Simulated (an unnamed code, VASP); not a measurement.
# GaAs in two plane-wave programs

One calculation is typed for both programs; each brings its own data sets and cutoff. How far apart do they land? The cell is taken from a series of VASP runs on this material, whose earlier steps may have relaxed, scaled or displaced it; both programs get it as it stands.

Main program and level: unnamed code; plane waves, with VASP 6.6.1 beside it; relaxation of cell and atoms at LDA and zone-centre phonons at r2SCAN.

### 1. The starting structure

It takes space group F-43m (No. 216, cubic). The conventional cell has a = 5.609 Å, b = 5.609 Å, c = 5.609 Å, α = 90.00°, β = 90.00°, γ = 90.00°. Nearest to As lie 4 Ga at 2.43 Å. Ga has 4 As at 2.43 Å nearest. Farther neighbours are not listed.

Structure file:

```cif
data_structure
_symmetry_space_group_name_H-M 'F-43m'
_symmetry_Int_Tables_number 216
_cell_length_a 5.6094
_cell_length_b 5.6094
_cell_length_c 5.6094
_cell_angle_alpha 90.000
_cell_angle_beta 90.000
_cell_angle_gamma 90.000
_cell_volume 176.50
loop_
_atom_site_label
_atom_site_type_symbol
_atom_site_symmetry_multiplicity
_atom_site_Wyckoff_symbol
_atom_site_fract_x
_atom_site_fract_y
_atom_site_fract_z
_atom_site_occupancy
As1 As 4 c 0.25000 0.25000 0.25000 1
Ga1 Ga 4 a 0.00000 0.00000 0.00000 1
```

### 2. VASP: relaxation of cell and atoms, LDA

The relaxed volume is the usual yardstick between codes: its relative difference is about their pressure difference at one cell divided by the bulk modulus.

Lines of VASP's logs that name or quote its potential files are left out.

Input file INCAR:

```
SYSTEM = GaAs
PREC = Accurate
ENCUT = 450
EDIFF = 1E-07
NELM = 100
ISMEAR = 0
SIGMA = 0.03
LREAL = .FALSE.
ALGO = Normal
GGA = CA
NBANDS = 15
LORBIT = 11
LWAVE = .FALSE.
LCHARG = .FALSE.
KPAR = 8
IBRION = 2
NSW = 50
ISIF = 3
EDIFFG = -0.002
```

Input file POSCAR:

```
GaAs
1.0
    0.0000000000      2.8047129479      2.8047129479
    2.8047129479      0.0000000000      2.8047129479
    2.8047129479      2.8047129479      0.0000000000
As Ga
1 1
Direct
    0.7500000000      0.7500000000      0.7500000000
    0.0000000000      0.0000000000      0.0000000000
```

Input file KPOINTS:

```
Automatic mesh
0
Gamma
10 10 10
0 0 0
```

The projector-augmented-wave data sets are As and Ga_d (LDA family, release 64).

Launch:

```
$ mpirun -np 8 vasp_std
```

Numbers of over 12 decimals in the logs are rounded to 6 here.

Output:

```text
[banner, memory and clock lines left out]
running    8 mpi-ranks, on    1 nodes
 distrk:  each k-point on    1 cores,    8 groups
 distr:  one band on    1 cores,    1 groups

 POSCAR found type information on POSCAR AsGa
 POSCAR found :  2 types and       2 ions
|                                                                             |
|           W    W    AA    RRRRR   N    N  II  N    N   GGGG   !!!           |
|           W    W   A  A   R    R  NN   N  II  NN   N  G    G  !!!           |
|           W    W  A    A  R    R  N N  N  II  N N  N  G       !!!           |
|           W WW W  AAAAAA  RRRRR   N  N N  II  N  N N  G  GGG   !            |
|           WW  WW  A    A  R   R   N   NN  II  N   NN  G    G                |
|           W    W  A    A  R    R  N    N  II  N    N   GGGG   !!!           |
|                                                                             |
|     For optimal performance we recommend to set                             |
|       NCORE = 2 up to number-of-cores-per-socket                            |
|     NCORE specifies how many cores store one orbital (NPAR=cpu/NCORE).      |
|     This setting can greatly improve the performance of VASP for DFT.       |
|     The default, NCORE=1 might be grossly inefficient on modern             |
|     multi-core architectures or massively parallel machines. Do your        |
|     Unfortunately you need to use the default for GW and RPA                |
|     calculations (for HF NCORE is supported but not extensively tested      |
|     yet).                                                                   |
|                                                                             |

 LDA part: xc-table for (Slater(with rela. corr.)+CA(PZ))
 , standard interpolation
 POSCAR, INCAR and KPOINTS ok, starting setup
 FFT: planning ... GRIDC
 FFT: planning ... GRID_SOFT
 FFT: planning ... GRID
 WAVECAR not read
 entering main loop
       N       E                     dE             d eps       ncg     rms          rms(c)
DAV:   1     0.774864415894E+02    0.77486E+02   -0.85241E+03  1448   0.153E+03
DAV:   2    -0.386163867856E+01   -0.81348E+02   -0.77604E+02  1606   0.296E+02
DAV:   3    -0.978396475123E+01   -0.59223E+01   -0.58996E+01  1697   0.664E+01
DAV:   4    -0.987318746998E+01   -0.89223E-01   -0.89208E-01  1698   0.908E+00
DAV:   5    -0.987459774940E+01   -0.14103E-02   -0.14103E-02  1774   0.103E+00    0.306E+00
DAV:   6    -0.968637004455E+01    0.18823E+00   -0.22982E-01  2192   0.881E+00    0.180E+00
DAV:   7    -0.964396481357E+01    0.42405E-01   -0.66868E-02  1984   0.201E+00    0.525E-01
DAV:   8    -0.964077501912E+01    0.31898E-02   -0.90683E-03  1788   0.110E+00    0.108E-01
DAV:   9    -0.964074585583E+01    0.29163E-04   -0.71235E-04  1719   0.338E-01    0.423E-02
DAV:  10    -0.964075076157E+01   -0.49057E-05   -0.40507E-05  2234   0.683E-02    0.222E-02
DAV:  11    -0.964075556838E+01   -0.48068E-05   -0.65105E-06  1564   0.397E-02    0.240E-03
DAV:  12    -0.964075545949E+01    0.10888E-06   -0.45689E-07  1823   0.961E-03    0.190E-03
DAV:  13    -0.964075546044E+01   -0.95179E-09   -0.66751E-08  1139   0.215E-03
   1 F= -.96407555E+01 E0= -.96407555E+01  d E =-.964076E+01
[...]
2 F= -.96407558E+01 E0= -.96407558E+01  d E =-.313944E-06
[...]
3 F= -.96407559E+01 E0= -.96407559E+01  d E =-.436187E-06
 curvature:  -0.25 expect dE=-0.807E-06 dE for cont linesearch -0.807E-06
 ZBRENT: interpolating
 opt :   0.8018  next Energy=    -9.640756 (dE=-0.454E-06)
 bond charge predicted
       N       E                     dE             d eps       ncg     rms          rms(c)
DAV:   1    -0.964075736633E+01   -0.13908E-05   -0.17834E-05  1767   0.790E-02    0.697E-03
DAV:   2    -0.964075619248E+01    0.11739E-05   -0.19525E-06  1767   0.311E-02    0.315E-03
DAV:   3    -0.964075591018E+01    0.28229E-06   -0.28592E-07  1242   0.104E-02    0.715E-04
DAV:   4    -0.964075588425E+01    0.25932E-07   -0.33626E-08   789   0.233E-03
   4 F= -.96407559E+01 E0= -.96407559E+01  d E =-.423809E-06
 curvature:  -0.04 expect dE=-0.498E-07 dE for cont linesearch -0.498E-07
 trial: gam= 0.00000 g(F)=  0.476E-47 g(S)=  0.114E-05 ort =-0.128E-05 (trialstep = 0.960E+00)
 search vector abs. value=  0.114E-05
 reached required accuracy - stopping structural energy minimisation
```

OUTCAR, selected parts (step 2):

```text
ion  position               nearest neighbor table
   1  0.750  0.750  0.750-   2 2.43   2 2.43   2 2.43   2 2.43
   2  0.000  0.000  0.000-   1 2.43   1 2.43   1 2.43   1 2.43

  LATTYP: Found a face centered cubic cell.
 ALAT       =     5.6094258958

 Subroutine GETGRP returns: Found 24 space group operations
 (whereof 24 operations were pure point group operations)

The static configuration has the point symmetry T_d .

 Found     47 irreducible k-points:

   k-points           NKPTS =     47   k-points in BZ     NKDIM =     47   number of bands    NBANDS=     15

   dimension x,y,z NGX =    28 NGY =   28 NGZ =   28
   dimension x,y,z NGXF=    56 NGYF=   56 NGZF=   56

   ENCUT  =  450.0 eV  33.07 Ry    5.75 a.u.   6.86  6.86  6.86*2*pi/ulx,y,z

   NELECT =      18.0000    total number of electrons

 k-points in reciprocal lattice and weights: Automatic mesh
   0.00000000  0.00000000  0.00000000       0.001
   0.10000000  0.00000000  0.00000000       0.008
   0.20000000  0.00000000  0.00000000       0.008
   0.30000000  0.00000000  0.00000000       0.008
   0.40000000  0.00000000  0.00000000       0.008
   0.50000000  0.00000000  0.00000000       0.004
   0.10000000  0.10000000  0.00000000       0.006
   0.20000000  0.10000000  0.00000000       0.024
   0.30000000  0.10000000  0.00000000       0.024
[...]
-0.30000000  0.40000000  0.20000000       0.024
  -0.30000000  0.50000000  0.20000000       0.012

 average (electrostatic) potential at core
       1 -53.5789       2 -67.3236

 E-fermi :   4.2312

 k-point     1 :       0.0000    0.0000    0.0000
  band No.  band energies     occupation
    ...
      5     -10.8582      2.00000
      6      -8.9070      2.00000
      7       4.0308      2.00000
      8       4.0308      2.00000
      9       4.0308      2.00000
     10       4.5432      0.00000
     11       7.7106      0.00000
     12       7.7106      0.00000
     13       7.7106      0.00000
     14      11.4516      0.00000
    ...

 k-point     2 :       0.1000    0.0000    0.0000
  band No.  band energies     occupation
    ...
      5     -10.8584      2.00000
      6      -8.7856      2.00000
      7       2.4826      2.00000
      8       3.8642      2.00000
      9       3.8642      2.00000
     10       5.5062      0.00000
     11       7.9545      0.00000
     12       7.9545      0.00000
     13       7.9686      0.00000
     14      12.1267      0.00000
    ...

 k-point     3 :       0.2000    0.0000    0.0000
  band No.  band energies     occupation
    ...
      5     -10.8583      2.00000
      6      -8.4365      2.00000
      7       0.6536      2.00000
      8       3.5075      2.00000
      9       3.5075      2.00000
     10       5.5737      0.00000
     11       8.4258      0.00000
     12       8.4258      0.00000
     13       9.1702      0.00000
     14      12.9668      0.00000
    ...

  Total        0.0039720      0.0039720      0.0039720      0.0000000      0.0000000      0.0000000
  in kB        0.1442554      0.1442554      0.1442554      0.0000000      0.0000000      0.0000000
  external PRESSURE =       0.1442554 kB  Pullay stress =       0.0000000 kB

  energy-cutoff  :      450.00
  volume of cell :       44.11
      direct lattice vectors                 reciprocal lattice vectors
     0.000000000  2.804472131  2.804472131    -0.178286671  0.178286671  0.178286671
     2.804472131 -0.000000000  2.804472131     0.178286671 -0.178286671  0.178286671
     2.804472131  2.804472131 -0.000000000     0.178286671  0.178286671 -0.178286671

 POSITION                                       TOTAL-FORCE (eV/Angst)
 -----------------------------------------------------------------------------------
      4.20671      4.20671      4.20671        -0.000000      0.000000     -0.000000
      0.00000      0.00000      0.00000         0.000000     -0.000000      0.000000
 -----------------------------------------------------------------------------------
    total drift:                               -0.000001     -0.000001     -0.000001

  FREE ENERGIE OF THE ION-ELECTRON SYSTEM (eV)
  ---------------------------------------------------
  free  energy   TOTEN  =        -9.6407558843 eV

  energy  without entropy=       -9.6407558843  energy(sigma->0) =       -9.64075588

 reached required accuracy - stopping structural energy minimisation

 total charge
# of ion       s       p       d       tot
------------------------------------------
    1        1.216   1.611   0.033   2.860
    2        0.895   0.830   9.998  11.722
--------------------------------------------------
tot          2.111   2.441  10.030  14.582

[... 3 further parts left out ...]
```

CONTCAR:

```
GaAs
   1.00000000000000
     0.0000000000000000    2.8044721309996210    2.8044721309996210
     2.8044721309996210   -0.0000000000000000    2.8044721309996210
     2.8044721309996210    2.8044721309996210   -0.0000000000000000
  As              Ga
     1     1
Direct
     0.7500000000000000    0.7500000000000000    0.7500000000000000
     0.0000000000000000    0.0000000000000000    0.0000000000000000
```

### 3. The unnamed code: relaxation of cell and atoms, LDA

The unnamed code runs on its default PAW (the set named soft_2) files.

The same cell, functional (in two slightly different forms), mesh and smearing now go to the unnamed code, which takes its cutoff from its data sets.

Input file input.yaml:

```yaml
crystal:
  lattice:
    - [0.0, 2.8047129479, 2.8047129479]
    - [2.8047129479, 0.0, 2.8047129479]
    - [2.8047129479, 2.8047129479, 0.0]
  atoms:
    - { symbol: As, position: [0.75, 0.75, 0.75] }
    - { symbol: Ga, position: [0.0, 0.0, 0.0] }
hamiltonian:
  xc: lda
  pseudopotentials: { kind: paw }
kpoints:
  mp_grid: { grid: [10, 10, 10] }
scf:
  occupations: { method: gaussian, width: 0.03 }
relax:
  f_tol: 0.01
  max_steps: 60
  cell: { stress_tol: 0.05 }
output:
  forces: true
  stress: true
```

Launch:

```
$ dft run input.yaml --threads 4 --pin off --max-ram 9216MiB --backend cpu --events-out ev --progress --plain --runs-dir out
```

Output:

```text
Engine: dft, aarch64-unknown-linux-gnu
Pseudopotentials: kind: paw
Pseudopotential: As, paw, valence charge 15, recommended cutoff 420 eV (normal), As.paw
Pseudopotential: Ga, paw, valence charge 13, recommended cutoff 420 eV (normal), Ga.paw
Functional definition: SPW92
  exchange = slater_x
  correlation = pw_c
Crystal: 2 atoms, lattice volume = 44.126 Å³
Basis set: ecut = 420 eV, 869 PW (Γ)
Bands: 18, of which v1, the nominal top of the filled ones, is band 14 counted from 1 (13 counted from 0)
Symmetry: 24 space group operations
Space group: F-43m (ITA 216), of the structure as read, at distance tolerance 3.5e-5 Å
k-points: 47 of 1000 (time reversal used)
Non-local potential: As, projectors of the file, l = 0: 2, l = 1: 2, l = 2: 3, l = 3: 1
Non-local potential: Ga, projectors of the file, l = 0: 2, l = 1: 2, l = 2: 3, l = 3: 1
PAW form: soft (Blöchl's): semilocal exchange-correlation on the pseudo side does not see the compensation charge
PAW frozen core: As, regenerated for the run's functional, and the local potential with it (the file was generated under x = pbe(κ = 0.804, μ = 0.219515), c = pbe(β = 0.066725))
PAW frozen core: Ga, regenerated for the run's functional, and the local potential with it (the file was generated under x = pbe(κ = 0.804, μ = 0.219515), c = pbe(β = 0.066725))
PAW one-centre angular grid: As, 590 points (default); XC on 64 Gauss nodes
PAW one-centre angular grid: Ga, 590 points (default); XC on 64 Gauss nodes
Initial density: superposition of atomic densities (neutral atoms: chi_scale 0, normalization atom), corrected by the library's trained network
Initial wavefunctions: pseudopotential atomic-orbital guess
Functional: x = slater, c = lda
SCF iter   1: F=—  HF=-8481.299473 eV  |F-HF|=—  |Δ(HF+E_count)|=         —  Δρ=5.17e-3  dr2=7.66e-3  ethr=1.77e-3  ⟨swp⟩=6.0  Hψ=4009  notcnv=0
preconditioner: auto → none  [insulator: Δε(μ)=0.435 eV  Ē_g=15.581 eV  σ=0.030 eV  W_gap=1.00  n_scr=14 (ndim 8)  ℏωp=23.7 eV  f_vac=0.080  D(μ)=0.00/eV (n_scr^D=0)  ε∞_Penn≈3.3]
SCF iter   2: F=—  HF=-8481.296571 eV  |F-HF|=—  |Δ(HF+E_count)|=   2.90e-3  Δρ=2.55e-3  dr2=1.07e-3  ethr=2.73e-5  ⟨swp⟩=2.5  Hψ=1812  notcnv=0
SCF iter   3: F=—  HF=-8481.296503 eV  |F-HF|=—  |Δ(HF+E_count)|=   6.83e-5  Δρ=7.07e-4  dr2=1.90e-4  ethr=3.83e-6  ⟨swp⟩=2.0  Hψ=1251  notcnv=0
SCF iter   4: F=—  HF=-8481.296421 eV  |F-HF|=—  |Δ(HF+E_count)|=   8.11e-5  Δρ=2.65e-4  dr2=1.33e-5  ethr=6.79e-7  ⟨swp⟩=2.0  Hψ=1267  notcnv=0
SCF iter   5: F=—  HF=-8481.296414 eV  |F-HF|=—  |Δ(HF+E_count)|=   7.27e-6  Δρ=1.51e-5  dr2=9.47e-8  ethr=4.74e-8  ⟨swp⟩=2.0  Hψ=1085  notcnv=0
SCF iter   6: F=-8481.296414 eV  HF=-8481.296414 eV  |F-HF|=2.91e-9  |Δ(HF+E_count)|=   7.07e-9  Δρ=4.15e-6  dr2=3.91e-9  ethr=3.38e-10  ⟨swp⟩=2.8  Hψ=3153  notcnv=0
SCF 1 converged in 6 iterations: F = -8481.296414 eV  dr2 = 3.91e-9
  greatest PAW one-centre occupation: 0.999 electrons in one spin orbital (limit 2), on the As atom at site 0 (counted from 0), in its partial waves of l = 2
relax step   1: F+E_penalty+E_count = -8481.29641421 eV  Δ(F+E_penalty+E_count) = +0.000e0 eV  max|allowed force component| = 1.492e-16 eV/Å  Δτ_max = 0.0000 Å  P = -0.254 GPa  Ω = 44.126 Å³  (6 SCF iters, dr2 threshold 1.00e-7 eV, accepted)
[...]
relax step   2: F+E_penalty+E_count = -8481.29655306 eV  Δ(F+E_penalty+E_count) = -1.388e-4 eV  max|allowed force component| = 2.447e-17 eV/Å  Δτ_max = 0.0000 Å  P = -0.051 GPa  Ω = 44.004 Å³  energy of the carried Pulay correction = +2.318e-5 eV  (3 SCF iters, dr2 threshold 1.61e-7 eV, accepted)
[...]
relax step   3: F+E_penalty+E_count = -8481.29656354 eV  Δ(F+E_penalty+E_count) = -1.048e-5 eV  max|allowed force component| = 3.643e-17 eV/Å  Δτ_max = 0.0000 Å  P = +0.001 GPa  Ω = 43.974 Å³  energy of the carried Pulay correction = +2.894e-5 eV  (4 SCF iters, dr2 threshold 6.39e-9 eV, accepted)
[...]
relax step   4: F+E_penalty+E_count = -8481.29653700 eV  Δ(F+E_penalty+E_count) = +2.654e-5 eV  max|allowed force component| = 3.354e-17 eV/Å  Δτ_max = 0.0000 Å  P = +0.001 GPa  Ω = 43.974 Å³  stress off target by 6.64e-4 GPa  SCF on the basis re-selected at this cell (its energy is not comparable with the rows above)  (4 SCF iters)
basis re-selected at this cell: Δ(F+E_penalty+E_count) = +2.654e-5 eV, ΔP = -0.000 GPa vs the last step (what re-selecting the basis moved, of the pressure what is left beyond the Pulay correction that the steps carried, after the strain that the cell walked since its last selection, with what the two solves' SCF thresholds leave and, on support functions, any second-order correction that the steps lacked; it is no m [...]
SCF converged after 4 iterations
Free energy (F): -8481.296537 eV
Harris-Foulkes:  -8481.296537 eV  (|F-HF|=5.46e-12)
Internal energy: -8481.296537 eV  (E = F + TS)
E sigma→0 (E₀):  -8481.296537 eV
Fermi energy:    8.486271 eV
--- Per-component energies (eV) ---
  E_band       = -314.954051
  E_kinetic    = 220.946343
  E_local      = -3887.448571  (includes V_loc(G=0)·N_el)
  E_nonlocal   = -238.583290
  E_hartree    = 1958.114204
  E_xc         = -148.328116
  E_vxc        = -138.914875  (∫ρ·V_xc dr)
  E_paw        = -3666.644017  (= ΣΔE_a)
  E_vpaw       = -187.182069  (= ΣTr[D̂ρ^β])
  E_aug_tail   = -0.000107  (compensation charges beyond the density's cutoff)
  E_ewald      = -2723.156692
  E_core_change = 3.803710  (= ΣΔE_core)
  E_smearing   = -0.000000  (= −TS)
  E_closure    = -0.000000  (closes the sum)
  Σ components = -8481.296537   (vs F -8481.296537, Δ=0.00e0)
--- Forces (eV/Å), atoms counted from 1 ---
  atom   1  As     0.00000000     0.00000000    -0.00000000
  atom   2  Ga    -0.00000000     0.00000000     0.00000000
  max |Σ_I F_I| component: 5.78e-17 eV/Å
--- Stress (GPa, compression-positive) ---
        0.000664       0.000000       0.000000
        0.000000       0.000664       0.000000
        0.000000       0.000000       0.000664
  P = ⅓ Tr σ = 0.0007 GPa (0.007 kbar)
--- Relaxed structure (3 steps of the walk, 3 accepted, 1 SCFs on fresh bases) ---
  F+E_penalty+E_count = -8481.29653700 eV   max|allowed force component| = 3.354e-17 eV/Å   (the final SCF, on the basis selected at the relaxed cell)
  cell:  # Å, volume = 43.9742 Å³
    - [0, 2.801491, 2.801491]
    - [2.801491, 0, 2.801491]
    - [2.801491, 2.801491, 0]
  atoms:
    - { symbol: As, position: [0.75, 0.75, 0.75] }
    - { symbol: Ga, position: [0, 0, 0] }
```

It took 3.5 s on 4 threads of Arm Neoverse V1, shared host; peak memory 0.37 GiB; 12 s of CPU time.

### 4. Side by side

Known differences besides the potentials themselves: the two LDA forms differ slightly; both relaxations stop at a tolerance, which leaves soft axes loose, and VASP keeps its plane-wave basis; the data sets hold 28 valence electrons in the unnamed code (default PAW (the set named soft_2) files) and 18 in VASP; the cutoff is 420 eV in the unnamed code and 450 eV in VASP; VASP's log shows a relativistic correction to its local exchange, the unnamed code's none; the unnamed code adds a Pulay correction to the stress that steers its cell, VASP none. Total energies have different zeros and are not compared.

Compared:

```
                                         quantity  unnamed  VASP  difference
                                      volume (Å³)   43.97  44.11     -0.32 %
edge a after relaxation, in the typed setting (Å)   3.962  3.966     -0.11 %
```

The walks stopped with 0.00 GPa left in the unnamed code and 0.01 GPa in VASP; each walk ends within a tolerance, so the volume difference is uncertain by about these residues over the bulk modulus, most in soft cells.

(Continued in part 2 of 2.)

[Lines on the potential files, build, host, timing and source positions are cut from VASP's logs without a mark.]

[Logs are printed without paths, hosts, clocks, repeated set-up lines and the standing remarks that a program may print on its own settings, such as how far it seeks lower states.]

[Hosts, paths, dates, database ids (printed as entryN), source tags and the programs' standing remarks are cut or masked in the printed files.]
